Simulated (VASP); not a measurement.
# NaAg2 (Fd-3m) in VASP: further runs

NaAg2 is run at these levels: r2SCAN; tasks: single point.

Everything below comes from runs of VASP 6.6.1. Logs are shortened: lines on timing, memory, paths and dates and some standing lists are left out, and cuts for length are marked.

## 1. The cell of the first run

Symmetry: Fd-3m, No. 227, cubic system. The conventional cell has a = 7.865 Å, b = 7.865 Å, c = 7.865 Å, α = 90.00°, β = 90.00°, γ = 90.00°. Na (site symmetry -43m) has 12 Ag at 3.26 Å and 4 Na at 3.41 Å within 4.3 Å. Within 3.7 Å of Ag (site symmetry -3m) lie 6 Ag at 2.78 Å and 6 Na at 3.26 Å.

## 2. Single point, r2SCAN

Contents of POSCAR:

```
NaAg2
1.0
    0.0000000000      3.9323702300      3.9323702300
    3.9323702300      0.0000000000      3.9323702300
    3.9323702300      3.9323702300      0.0000000000
Na Ag
2 4
Direct
    0.0000000000      0.0000000000      0.0000000000
    0.2500000000      0.2500000000      0.2500000000
    0.6250000000      0.6250000000      0.6250000000
    0.1250000000      0.6250000000      0.6250000000
    0.6250000000      0.6250000000      0.1250000000
    0.6250000000      0.1250000000      0.6250000000
```

Contents of INCAR.step1:

```
SYSTEM = NaAg2
  PREC = Accurate
  ENCUT = 520
  ISMEAR = -1
  SIGMA = 0.1
  LREAL = .FALSE.
  LASPH = .TRUE.
  NELM = 100
  NBANDS = 38
  GGA = PE
  ALGO = Normal
  EDIFF = 1E-4
  LWAVE = .TRUE.
  LCHARG = .FALSE.
```

Contents of INCAR.step2:

```
SYSTEM = NaAg2
  PREC = Accurate
  ENCUT = 520
  EDIFF = 1E-6
  ISMEAR = -1
  SIGMA = 0.1
  LREAL = .FALSE.
  LASPH = .TRUE.
  NELM = 100
  ALGO = Normal
  ISIF = 2
  LWAVE = .FALSE.
  LCHARG = .FALSE.
  METAGGA = R2SCAN
  LMIXTAU = .TRUE.
  NBANDS = 38
  ISTART = 1
```

Contents of KPOINTS:

```
Automatic mesh
0
G
  8 8 8
  0 0 0
```

Potentials or basis: VASP PAW PBE potentials, release 64 (Na_pv, Ag).

Run with:

```console
$ cat potpaw_PBE.64/Na_pv/POTCAR potpaw_PBE.64/Ag/POTCAR > POTCAR
$ cp INCAR.step1 INCAR
$ mpirun -np 1 vasp_std > vasp.out
$ cp INCAR.step2 INCAR
$ mpirun -np 1 vasp_std > vasp.out
```

OUTCAR:

```text
SYSTEM = NaAg2
   PREC = Accurate
   ENCUT = 520
   EDIFF = 1E-6
   ISMEAR = -1
   LREAL = .FALSE.
   LASPH = .TRUE.
   NELM = 100
   ISIF = 2
   METAGGA = R2SCAN
   ISTART = 1

 ion  position               nearest neighbor table
   1  0.000  0.000  0.000-
   2  0.250  0.250  0.250-
   3  0.625  0.625  0.625-   4 2.78   5 2.78   6 2.78   5 2.78   6 2.78   4 2.78
   4  0.125  0.625  0.625-   3 2.78   5 2.78   6 2.78   3 2.78   5 2.78   6 2.78
   5  0.625  0.625  0.125-   3 2.78   3 2.78   4 2.78   6 2.78   6 2.78   4 2.78
   6  0.625  0.125  0.625-   3 2.78   5 2.78   3 2.78   4 2.78   5 2.78   4 2.78

  LATTYP: Found a face centered cubic cell.
 ALAT       =     7.8647404600

  Lattice vectors:

 A1 = (   0.0000000000,   3.9323702300,   3.9323702300)
 A2 = (   3.9323702300,   0.0000000000,   3.9323702300)
 A3 = (   3.9323702300,   3.9323702300,   0.0000000000)

Analysis of symmetry for initial positions (statically):
=====================================================================
 Subroutine PRICEL returns:
 Original cell was already a primitive cell.

 Routine SETGRP: Setting up the symmetry group for a
 face centered cubic supercell.

 Subroutine GETGRP returns: Found 48 space group operations
 (whereof 24 operations were pure point group operations)
 out of a pool of 48 trial point group operations.

The static configuration has the point symmetry T_d .
 The point group associated with its full space group is O_h .

Analysis of symmetry for dynamics (positions and initial velocities):
=====================================================================
 Subroutine PRICEL returns:
 Original cell was already a primitive cell.

 Routine SETGRP: Setting up the symmetry group for a
 face centered cubic supercell.

 Subroutine GETGRP returns: Found 48 space group operations
 (whereof 24 operations were pure point group operations)
 out of a pool of 48 trial point group operations.

The dynamic configuration has the point symmetry T_d .
 The point group associated with its full space group is O_h .

 Subroutine INISYM returns: Found 48 space group operations
 (whereof 24 operations are pure point group operations),
 and found     1 'primitive' translations

----------------------------------------------------------------------------------------

                                     Primitive cell

  volume of cell :     121.6167

  direct lattice vectors                    reciprocal lattice vectors
     0.000000000  3.932370230  3.932370230    -0.127149778  0.127149778  0.127149778
     3.932370230  0.000000000  3.932370230     0.127149778 -0.127149778  0.127149778
     3.932370230  3.932370230  0.000000000     0.127149778  0.127149778 -0.127149778

  length of vectors
     5.561211312  5.561211312  5.561211312     0.220229875  0.220229875  0.220229875

  position of ions in fractional coordinates (direct lattice)
     0.000000000  0.000000000  0.000000000
     0.250000000  0.250000000  0.250000000
     0.625000000  0.625000000  0.625000000
     0.125000000  0.625000000  0.625000000
     0.625000000  0.625000000  0.125000000
     0.625000000  0.125000000  0.625000000

  ion indices of the primitive-cell ions
   primitive index   ion index
                 1           1
                 2           2
                 3           3
                 4           4
                 5           5
                 6           6

----------------------------------------------------------------------------------------

 KPOINTS: Automatic mesh

Automatic generation of k-mesh.
 Grid dimensions read from file:
 generate k-points for:    8    8    8

 Generating k-lattice:

  Cartesian coordinates                     Fractional coordinates (reciprocal lattice)
    -0.015893722  0.015893722  0.015893722     0.125000000  0.000000000  0.000000000
     0.015893722 -0.015893722  0.015893722     0.000000000  0.125000000  0.000000000
     0.015893722  0.015893722 -0.015893722     0.000000000  0.000000000  0.125000000

  Length of vectors
     0.027528734  0.027528734  0.027528734

  Shift w.r.t. Gamma in fractional coordinates (k-lattice)
     0.000000000  0.000000000  0.000000000

 Subroutine IBZKPT returns following result:
 ===========================================

 Found     29 irreducible k-points:

 Following reciprocal coordinates:
            Coordinates               Weight
  0.000000  0.000000  0.000000      1.000000
  0.125000  0.000000  0.000000      8.000000
  0.250000  0.000000  0.000000      8.000000
  0.375000  0.000000  0.000000      8.000000
  0.500000  0.000000  0.000000      4.000000
  0.125000  0.125000  0.000000      6.000000
[... 16 lines left out ...]
  0.500000  0.250000  0.125000     48.000000
 -0.375000  0.250000  0.125000     24.000000
 [... further k-points ...]
   k-points           NKPTS =     29   k-points in BZ     NKDIM =     29   number of bands    NBANDS=     38
   number of dos      NEDOS =    301   number of ions     NIONS =      6
   total plane-waves  NPLWV =  74088
   dimension x,y,z NGX =    42 NGY =   42 NGZ =   42
   dimension x,y,z NGXF=    84 NGYF=   84 NGZF=   84
   ions per type =               2   4
   NGX,Y,Z   is equivalent  to a cutoff of  12.56, 12.56, 12.56 a.u.
   NGXF,Y,Z  is equivalent  to a cutoff of  25.11, 25.11, 25.11 a.u.
 SYSTEM =  NaAg2
   PREC   = accura    normal or accurate (medium, high low for compatibility)
   ISTART =      1    job   : 0-new  1-cont  2-samecut
   ICHARG =      0    charge: 1-file 2-atom 10-const
   ISPIN  =      1    spin polarized calculation?
   LNONCOLLINEAR =      F non collinear calculations
   LSORBIT =      F    spin-orbit coupling
   LASPH  =      T    aspherical Exc in radial PAW
   ENCUT  =  520.0 eV  38.22 Ry    6.18 a.u.  10.34 10.34 10.34*2*pi/ulx,y,z
   NELM   =    100;   NELMIN=  2; NELMDL=  0     # of ELM steps
   EDIFF  = 0.1E-05   stopping-criterion for ELM
   LREAL  =      F    real-space projection
   EDIFFG = 0.1E-04   stopping-criterion for IOM
   NSW    =      0    number of steps for IOM
   IBRION =     -1    ionic relax: 0-MD 1-quasi-New 2-CG
   NFREE  =      0    steps in history (QN), initial steepest desc. (CG)
   ISIF   =      2    stress and relaxation
   ISYM   =      2    0-nonsym 1-usesym 2-fastsym
   POTIM  = 0.5000    time-step for ionic-motion
   TEBEG  =    0.0;   TEEND  =   0.0 temperature during run
   PSTRESS=    0.0 pullay stress
   NELECT =      58.0000    total number of electrons
   NUPDOWN=      -1.0000    fix difference up-down
   EMIN   =  10.00;   EMAX   =-10.00  energy-range for DOS
   EFERMI =   0.00;   METHOD = LEGACY
   ISMEAR =    -1;   SIGMA  =   0.10  broadening in eV -4-tet -1-fermi 0-gaus
   EFERMI_NEDOS =   21; number of points for ismear=-14 and -15
   IALGO  =     38    algorithm
   IMIX   =      4    mixing-type and parameters
     AMIX     =   0.40;   BMIX     =  1.00
     AMIX_MAG =   1.60;   BMIX_MAG =  1.00
  volume/ion in A,a.u.               =      20.27       136.78
  Fermi-wavevector in a.u.,A,eV,Ry     =   1.279047  2.417048 22.258596  1.635961
  Thomas-Fermi vector in A             =   2.411555
   LORBIT       =      0    0 simple, 1 ext, 2 COOP (PROOUT), +10 PAW based schemes
   METAGGA = R2SCAN    functional components
   LHFCALC =     F    Hartree Fock is set to
   AEXX    =    0.0000 exact exchange contribution
   IVDW    =     0    specifies the selected vdW correction
   LEPSILON=     F    determine dielectric tensor
   LRPA    =     F    only Hartree local field effects (RPA)
 non-spin polarized calculation
  energy-cutoff  :      520.00
  volume of cell :      121.62
 maximum number of plane-waves:      3299
 NGX is ok and might be reduce to    42
   NGX = 21   NGY = 21   NGZ = 21

 number of electron      58.0000023 magnetization

 Free energy of the ion-electron system (eV)
  ---------------------------------------------------
  ext. energy  EPLUGINS =         0.00000000
  ---------------------------------------------------
  free energy    TOTEN  =       -93.04199677 eV

  energy without entropy =      -92.99685520  energy(sigma->0) =      -93.01942599

 E-fermi :   5.1635     XC(G=0): -10.7571

 val. band max:        5.1322807358   @ k =   0.1250   0.0000   0.0000
 cond. band min:       5.2370282544   @ k =   0.1250   0.1250   0.0000
 fundamental gap:      0.1047475187
 Fermi energy:         5.1635225549

 k-point     1 :       0.0000    0.0000    0.0000
  band No.  band energies     occupation
      1     -20.2464      2.00000
      2     -20.2460      2.00000
      3     -20.2460      2.00000
      4     -20.2228      2.00000
      5     -20.2223      2.00000
      6     -20.2223      2.00000
[... 30 lines left out ...]
     37      10.9449      0.00000
     38      12.4244      0.00000

 k-point     2 :       0.1250    0.0000    0.0000
  band No.  band energies     occupation
      1     -20.2468      2.00000
      2     -20.2464      2.00000
      3     -20.2459      2.00000
      4     -20.2226      2.00000
      5     -20.2223      2.00000
      6     -20.2219      2.00000
[... 30 lines left out ...]
     37      11.3817      0.00000
     38      11.9723      0.00000

 k-point     3 :       0.2500    0.0000    0.0000
  band No.  band energies     occupation
      1     -20.2477      2.00000
      2     -20.2473      2.00000
      3     -20.2458      2.00000
      4     -20.2230      2.00000
      5     -20.2214      2.00000
      6     -20.2210      2.00000
[... 30 lines left out ...]
     37      11.8558      0.00000
[... 781 lines left out ...]
 k-point    23 :       0.5000    0.2500    0.1250
  band No.  band energies     occupation
      1     -20.2510      2.00000
      2     -20.2492      2.00000
      3     -20.2417      2.00000
      4     -20.2274      2.00000
      5     -20.2193      2.00000
      6     -20.2181      2.00000
[... 30 lines left out ...]
     37      12.4689      0.00000
     38      13.8362      0.00000

 k-point    24 :      -0.3750    0.2500    0.1250
  band No.  band energies     occupation
      1     -20.2515      2.00000
      2     -20.2496      2.00000
      3     -20.2411      2.00000
      4     -20.2279      2.00000
      5     -20.2190      2.00000
      6     -20.2177      2.00000
[... 30 lines left out ...]
     37      12.8042      0.00000
     38      13.8294      0.00000

 [... further k-points ...]

------------------------ aborting loop because EDIFF is reached ----------------------------------------

  FORCE on cell =-STRESS in cart. coord.  units (eV):
  Direction    XX          YY          ZZ          XY          YZ          ZX
  --------------------------------------------------------------------------------------
  -------------------------------------------------------------------------------------
  Total        0.8639591      0.8639591      0.8639591      0.0000000      0.0000000      0.0000000
  in kB       11.3817903     11.3817903     11.3817903      0.0000000      0.0000000      0.0000000
  external PRESSURE =      11.3817903 kB  Pullay stress =       0.0000000 kB

 VOLUME and BASIS-vectors are now :
 -----------------------------------------------------------------------------
  energy-cutoff  :      520.00
  volume of cell :      121.62
      direct lattice vectors                 reciprocal lattice vectors
     0.000000000  3.932370230  3.932370230    -0.127149778  0.127149778  0.127149778
     3.932370230  0.000000000  3.932370230     0.127149778 -0.127149778  0.127149778
     3.932370230  3.932370230  0.000000000     0.127149778  0.127149778 -0.127149778

 POSITION                                       TOTAL-FORCE (eV/Angst)
 -----------------------------------------------------------------------------------
      0.00000      0.00000      0.00000        -0.000000     -0.000000     -0.000000
      1.96619      1.96619      1.96619         0.000000      0.000000      0.000000
      4.91546      4.91546      4.91546         0.000000      0.000000     -0.000000
      4.91546      2.94928      2.94928         0.000000      0.000000     -0.000000
      2.94928      2.94928      4.91546         0.000000      0.000000     -0.000000
      2.94928      4.91546      2.94928         0.000000      0.000000     -0.000000
 -----------------------------------------------------------------------------------
    total drift:                                0.000000      0.000000      0.000000

  FREE ENERGIE OF THE ION-ELECTRON SYSTEM (eV)
  ---------------------------------------------------
  free  energy   TOTEN  =       -93.0419967748 eV

  energy  without entropy=      -92.9968551962  energy(sigma->0) =      -93.01942599
```

Wall time 4.2 min (1 thread of AMD EPYC 9R45 (Zen 5), shared host); peak memory 0.31 GiB.

What came out:

- Free energy: -93.0420 eV
- Pressure: 1.1 GPa
- Band gap on the k mesh: zero (bands 29 and 30 overlap by 2.49 eV)

Caveat: the PAW data sets were made with another functional, which shifts forces and pressure a little.

## 3. Single point, r2SCAN

This run uses another cell than the first one, of 20.68 Å³/atom.

POSCAR: that of step 2 with these lines changed.

```diff
@@ -2,5 +2,5 @@
 1.0
-    0.0000000000      3.9323702300      3.9323702300
-    3.9323702300      0.0000000000      3.9323702300
-    3.9323702300      3.9323702300      0.0000000000
+    0.0000000000      3.9589411100      3.9589411100
+    3.9589411100      0.0000000000      3.9589411100
+    3.9589411100      3.9589411100      0.0000000000
 Na Ag
```

Contents of INCAR.step1:

```
SYSTEM = NaAg2
PREC     = Accurate       ! precision mode
ENCUT    = 520            ! plane-wave cutoff, eV
ISMEAR   = -1             ! smearing method
SIGMA    = 0.1            ! smearing width, eV
LREAL    = .FALSE.        ! projectors in reciprocal space
LASPH    = .TRUE.         ! aspherical terms in the spheres
NELM     = 80             ! most SCF steps
NBANDS   = 38             ! bands
GGA      = PE             ! functional
ALGO     = Normal         ! electronic algorithm
EDIFF    = 1E-4           ! SCF threshold, eV
LWAVE    = .TRUE.         ! write WAVECAR
LCHARG   = .FALSE.        ! write CHGCAR
```

Contents of INCAR.step2:

```
SYSTEM = NaAg2
PREC     = Accurate       ! precision mode
ENCUT    = 520            ! plane-wave cutoff, eV
EDIFF    = 1E-6           ! SCF threshold, eV
ISMEAR   = -1             ! smearing method
SIGMA    = 0.1            ! smearing width, eV
LREAL    = .FALSE.        ! projectors in reciprocal space
LASPH    = .TRUE.         ! aspherical terms in the spheres
NELM     = 80             ! most SCF steps
ALGO     = Normal         ! electronic algorithm
ISIF     = 2              ! what is computed and relaxed
LWAVE    = .FALSE.        ! write WAVECAR
LCHARG   = .FALSE.        ! write CHGCAR
METAGGA  = R2SCAN         ! meta-GGA
LMIXTAU  = .TRUE.       
NBANDS   = 38             ! bands
ISTART   = 1
```

Contents of KPOINTS:

```
regular mesh
0
G
  8 8 8
  0 0 0
```

Potentials or basis: VASP PAW PBE potentials, release 64 (Na_pv, Ag).

Run with:

```console
$ cat potpaw_PBE.64/Na_pv/POTCAR potpaw_PBE.64/Ag/POTCAR > POTCAR
$ cp INCAR.step1 INCAR
$ mpirun -np 1 vasp_std > vasp.out
$ cp INCAR.step2 INCAR
$ mpirun -np 1 vasp_std > vasp.out
```

Run time: 4.6 min. Hardware: 1 thread of AMD EPYC 9R45 (Zen 5), shared host; peak memory 0.31 GiB.

It converged, with:

```yaml
Free_energy: -93.0505 eV
Pressure: 0.0 GPa
Band_gap_on_the_k_mesh: zero (bands 29 and 30 overlap by 2.49 eV)
```

Levels at points of the mesh, in eV from the Fermi level:
```csv
k point,band 26,band 27,band 28,band 29,band 30,band 31,band 32,band 33
"(0.00, 0.00, 0.00)",-3.02,-3.02,0.61,1.23,1.23,1.23,3.40,3.40
"(0.50, 0.00, 0.00)",-3.99,-3.74,-3.02,0.73,1.74,1.74,2.06,2.06
"(0.50, 0.50, 0.00)",-4.04,-3.58,-3.58,0.15,0.15,0.61,0.61,7.11
```

Caveat: the PAW data sets were made with another functional, which shifts forces and pressure a little.

The gap in the log of VASP goes by the Fermi energy; the results here count the filled bands.